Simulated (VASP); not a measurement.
# NaWO3 (Pm-3m) in VASP: further runs, part 2 of 2

VASP 6.6.1. Earlier steps stand in the parts before.

## Step 3: Single point, PBEsol

This run uses another cell than the first one, of 11.50 Å³/atom.

INCAR

```
SYSTEM = NaWO3
PREC     = Accurate       ! precision mode
ENCUT    = 970            ! plane-wave cutoff, eV
EDIFF    = 1E-6           ! SCF threshold, eV
ISMEAR   = 0              ! smearing method
SIGMA    = 0.1            ! smearing width, eV
LREAL    = .FALSE.        ! projectors in reciprocal space
LASPH    = .TRUE.         ! aspherical terms in the spheres
NELM     = 120            ! most SCF steps
ALGO     = Normal         ! electronic algorithm
ISIF     = 2              ! what is computed and relaxed
LWAVE    = .FALSE.        ! write WAVECAR
LCHARG   = .TRUE.         ! write CHGCAR
GGA      = PS             ! functional
LELF     = .TRUE.         ! ELF
LVHAR    = .TRUE.       
NBANDS   = 28             ! bands
GGA_COMPAT= .FALSE.
```

KPOINTS

```
regular mesh
0
G
  6 6 6
  0 0 0
```

POSCAR

```
NaWO3
1.0
    3.8600000000      0.0000000000      0.0000000000
    0.0000000000      3.8600000000      0.0000000000
    0.0000000000      0.0000000000      3.8600000000
Na W O
1 1 3
Direct
    0.0000000000      0.0000000000      0.0000000000
    0.5000000000      0.5000000000      0.5000000000
    0.5000000000      0.5000000000      0.0000000000
    0.0000000000      0.5000000000      0.5000000000
    0.5000000000      0.0000000000      0.5000000000
```

Potentials or basis: VASP PAW PBE potentials, release 64 (Na_sv, W_sv, O).

Launch:

```sh
$ cat potpaw_PBE.64/Na_sv/POTCAR potpaw_PBE.64/W_sv/POTCAR potpaw_PBE.64/O/POTCAR > POTCAR
$ mpirun -np 1 vasp_std > vasp.out
```

OUTCAR:

```text
SYSTEM = NaWO3
   PREC = Accurate
   ENCUT = 970
   EDIFF = 1E-6
   ISMEAR = 0
   LREAL = .FALSE.
   LASPH = .TRUE.
   NELM = 120
   ISIF = 2
   GGA = PS

 ion  position               nearest neighbor table
   1  0.000  0.000  0.000-
   2  0.500  0.500  0.500-   3 1.93   4 1.93   5 1.93   3 1.93   5 1.93   4 1.93
   3  0.500  0.500  0.000-   2 1.93   2 1.93
   4  0.000  0.500  0.500-   2 1.93   2 1.93
   5  0.500  0.000  0.500-   2 1.93   2 1.93

  LATTYP: Found a simple cubic cell.
 ALAT       =     3.8600000000

  Lattice vectors:

 A1 = (   3.8600000000,   0.0000000000,   0.0000000000)
 A2 = (   0.0000000000,   3.8600000000,   0.0000000000)
 A3 = (   0.0000000000,   0.0000000000,   3.8600000000)

Analysis of symmetry for initial positions (statically):
=====================================================================
 Subroutine PRICEL returns:
 Original cell was already a primitive cell.

 Routine SETGRP: Setting up the symmetry group for a
 simple cubic supercell.

 Subroutine GETGRP returns: Found 48 space group operations
 (whereof 48 operations were pure point group operations)
 out of a pool of 48 trial point group operations.

The static configuration has the point symmetry O_h .

Analysis of symmetry for dynamics (positions and initial velocities):
=====================================================================
 Subroutine PRICEL returns:
 Original cell was already a primitive cell.

 Routine SETGRP: Setting up the symmetry group for a
 simple cubic supercell.

 Subroutine GETGRP returns: Found 48 space group operations
 (whereof 48 operations were pure point group operations)
 out of a pool of 48 trial point group operations.

The dynamic configuration has the point symmetry O_h .

 Subroutine INISYM returns: Found 48 space group operations
 (whereof 48 operations are pure point group operations),
 and found     1 'primitive' translations
[... 114 lines left out ...]
   IMIX   =      4    mixing-type and parameters
     AMIX     =   0.40;   BMIX     =  1.00
     AMIX_MAG =   1.60;   BMIX_MAG =  1.00
  volume/ion in A,a.u.               =      11.50        77.62
  Fermi-wavevector in a.u.,A,eV,Ry     =   1.462454  2.763637 29.099746  2.138771
  Thomas-Fermi vector in A             =   2.578665
   LORBIT       =      0    0 simple, 1 ext, 2 COOP (PROOUT), +10 PAW based schemes
   GGA     = PS    functional components
   LHFCALC =     F    Hartree Fock is set to
   AEXX    =    0.0000 exact exchange contribution
   IVDW    =     0    specifies the selected vdW correction
   LEPSILON=     F    determine dielectric tensor
   LRPA    =     F    only Hartree local field effects (RPA)
 non-spin polarized calculation
 Gauss-broadening in eV      SIGMA  =   0.10
  energy-cutoff  :      970.00
  volume of cell :       57.51
 maximum number of plane-waves:      3966
 NGX is ok and might be reduce to    40
   NGX = 19   NGY = 19   NGZ = 19

 number of electron      40.9999993 magnetization

 Free energy of the ion-electron system (eV)
  ---------------------------------------------------
  ext. energy  EPLUGINS =         0.00000000
  ---------------------------------------------------
  free energy    TOTEN  =       -41.63212687 eV

  energy without entropy =      -41.62262360  energy(sigma->0) =      -41.62737524

 E-fermi :   6.2374     XC(G=0): -11.0575

 val. band max:        6.1022371885   @ k =   0.1667   0.1667   0.1667
 cond. band min:       6.2662701450   @ k =   0.1667   0.1667   0.0000
 fundamental gap:      0.1640329565
 Fermi energy:         6.2374064464

 k-point     1 :       0.0000    0.0000    0.0000
  band No.  band energies     occupation
      1     -69.8412      2.00000
      2     -46.0957      2.00000
      3     -34.1357      2.00000
      4     -34.1357      2.00000
      5     -34.1357      2.00000
      6     -18.1805      2.00000
[... 609 lines left out ...]
     27      15.4145      0.00000
     28      16.1814      0.00000

------------------------ aborting loop because EDIFF is reached ----------------------------------------

  FORCE on cell =-STRESS in cart. coord.  units (eV):
  Direction    XX          YY          ZZ          XY          YZ          ZX
  --------------------------------------------------------------------------------------
  -------------------------------------------------------------------------------------
  Total        1.4627718      1.4627718      1.4627718      0.0000000      0.0000000      0.0000000
  in kB       40.7497784     40.7497784     40.7497784      0.0000000      0.0000000      0.0000000
  external PRESSURE =      40.7497784 kB  Pullay stress =       0.0000000 kB

 VOLUME and BASIS-vectors are now :
 -----------------------------------------------------------------------------
  energy-cutoff  :      970.00
  volume of cell :       57.51
      direct lattice vectors                 reciprocal lattice vectors
     3.860000000  0.000000000  0.000000000     0.259067358  0.000000000  0.000000000
     0.000000000  3.860000000  0.000000000     0.000000000  0.259067358  0.000000000
     0.000000000  0.000000000  3.860000000     0.000000000  0.000000000  0.259067358

 POSITION                                       TOTAL-FORCE (eV/Angst)
 -----------------------------------------------------------------------------------
      0.00000      0.00000      0.00000         0.000000      0.000000      0.000000
      1.93000      1.93000      1.93000         0.000000      0.000000      0.000000
      1.93000      1.93000      0.00000         0.000000      0.000000      0.000000
      0.00000      1.93000      1.93000         0.000000      0.000000      0.000000
      1.93000      0.00000      1.93000         0.000000      0.000000      0.000000
 -----------------------------------------------------------------------------------
    total drift:                                0.000000     -0.000000     -0.000000

  FREE ENERGIE OF THE ION-ELECTRON SYSTEM (eV)
  ---------------------------------------------------
  free  energy   TOTEN  =       -41.6321268683 eV

  energy  without entropy=      -41.6226236032  energy(sigma->0) =      -41.62737524
```

stdout:

```text
POSCAR found type information on POSCAR NaW O
 POSCAR found :  3 types and       5 ions
 scaLAPACK will be used
 -----------------------------------------------------------------------------
|                                                                             |
|                                                                             |
|     You enforced a specific xc type in the INCAR file but a different       |
|     I HOPE YOU KNOW WHAT YOU ARE DOING!                                     |
|                                                                             |
 -----------------------------------------------------------------------------

 LDA part: xc-table for (Slater+PW92), standard interpolation
 POSCAR, INCAR and KPOINTS ok, starting setup
 FFT: planning ... GRIDC
 FFT: planning ... GRID_SOFT
 FFT: planning ... GRID
 WAVECAR not read
 entering main loop
```

It took 65 s on 1 thread of Intel Xeon Platinum 8259CL at 2.50GHz (Skylake/Cascade Lake), shared host; peak memory 0.29 GiB.

What came out:

```yaml
Free_energy: -41.6321 eV
Pressure: 4.1 GPa
Band_gap_on_the_k_mesh: zero (an odd number of electrons rules out a gap without spin polarisation)
```

Levels at points of the mesh, in eV from the Fermi level:
```
           k point  band 18  band 19  band 20  band 21  band 22  band 23
(0.00, 0.00, 0.00)    -3.75    -3.75    -3.75    -1.50    -1.50    -1.50
(0.50, 0.00, 0.00)    -4.49    -3.84    -3.84    -1.41     1.74     1.74
(0.50, 0.50, 0.00)    -4.94    -4.80    -2.90     1.77     1.77     3.11
(0.50, 0.50, 0.50)    -2.87    -2.87    -2.87     3.15     3.15     3.15
```

Caveat: the cell stands under pressure; the PAW data sets were made with another functional, which shifts forces and pressure a little; spin-orbit coupling is left out, which moves the levels of the heavy elements; an odd number of electrons without spin polarisation forces a metal; a magnetic or distorted state may lie lower.

## Step 4: Single point, PBEsol

INCAR

```
SYSTEM = NaWO3
  PREC = Accurate
  ENCUT = 970
  EDIFF = 1E-6
  ISMEAR = 0
  SIGMA = 0.1
  LREAL = .False.
  LASPH = .True.
  NELM = 120
  ALGO = Normal
  ISIF = 2
  LWAVE = .False.
  LCHARG = .True.
  GGA = PS
  LELF = .True.
  LVHAR = .True.
  NBANDS = 28
  GGA_COMPAT = .False.
```

KPOINTS

```
regular mesh
0
Gamma
  10 10 10
  0 0 0
```

POSCAR: that of step 3 with these lines changed.

```diff
@@ -2,5 +2,5 @@
 1.0
-    3.8600000000      0.0000000000      0.0000000000
-    0.0000000000      3.8600000000      0.0000000000
-    0.0000000000      0.0000000000      3.8600000000
+    3.8753826640      0.0000000000      0.0000000000
+    0.0000000000      3.8753826640      0.0000000000
+    0.0000000000      0.0000000000      3.8753826640
 Na W O
```

Launch:

```sh
$ cat potpaw_PBE.64/Na_sv/POTCAR potpaw_PBE.64/W_sv/POTCAR potpaw_PBE.64/O/POTCAR > POTCAR
$ mpirun -np 1 vasp_std > vasp.out
```

Wall time 2.5 min (1 thread of Intel Xeon Platinum 8259CL at 2.50GHz (Skylake/Cascade Lake), shared host); peak memory 0.38 GiB.

Results (log left out):

| Quantity | Value |
| --- | --- |
| Free energy | -41.6472 eV |
| Pressure | 1.3 GPa |
| Band gap on the k mesh | zero (an odd number of electrons rules out a gap without spin polarisation) |

Levels at points of the mesh, in eV from the Fermi level:
```csv
k point,band 17,band 18,band 19,band 20,band 21,band 22,band 23,band 24
"(0.00, 0.00, 0.00)",-4.00,-3.69,-3.69,-3.69,-1.45,-1.45,-1.45,2.28
"(0.50, 0.00, 0.00)",-5.39,-4.40,-3.78,-3.78,-1.37,1.72,1.72,3.38
"(0.50, 0.50, 0.00)",-4.85,-4.85,-4.76,-2.84,1.76,1.76,3.07,4.58
"(0.50, 0.50, 0.50)",-7.97,-2.82,-2.82,-2.82,3.11,3.11,3.11,4.90
```

Caveat: the PAW data sets were made with another functional, which shifts forces and pressure a little; spin-orbit coupling is left out, which moves the levels of the heavy elements; an odd number of electrons without spin polarisation forces a metal; a magnetic or distorted state may lie lower.
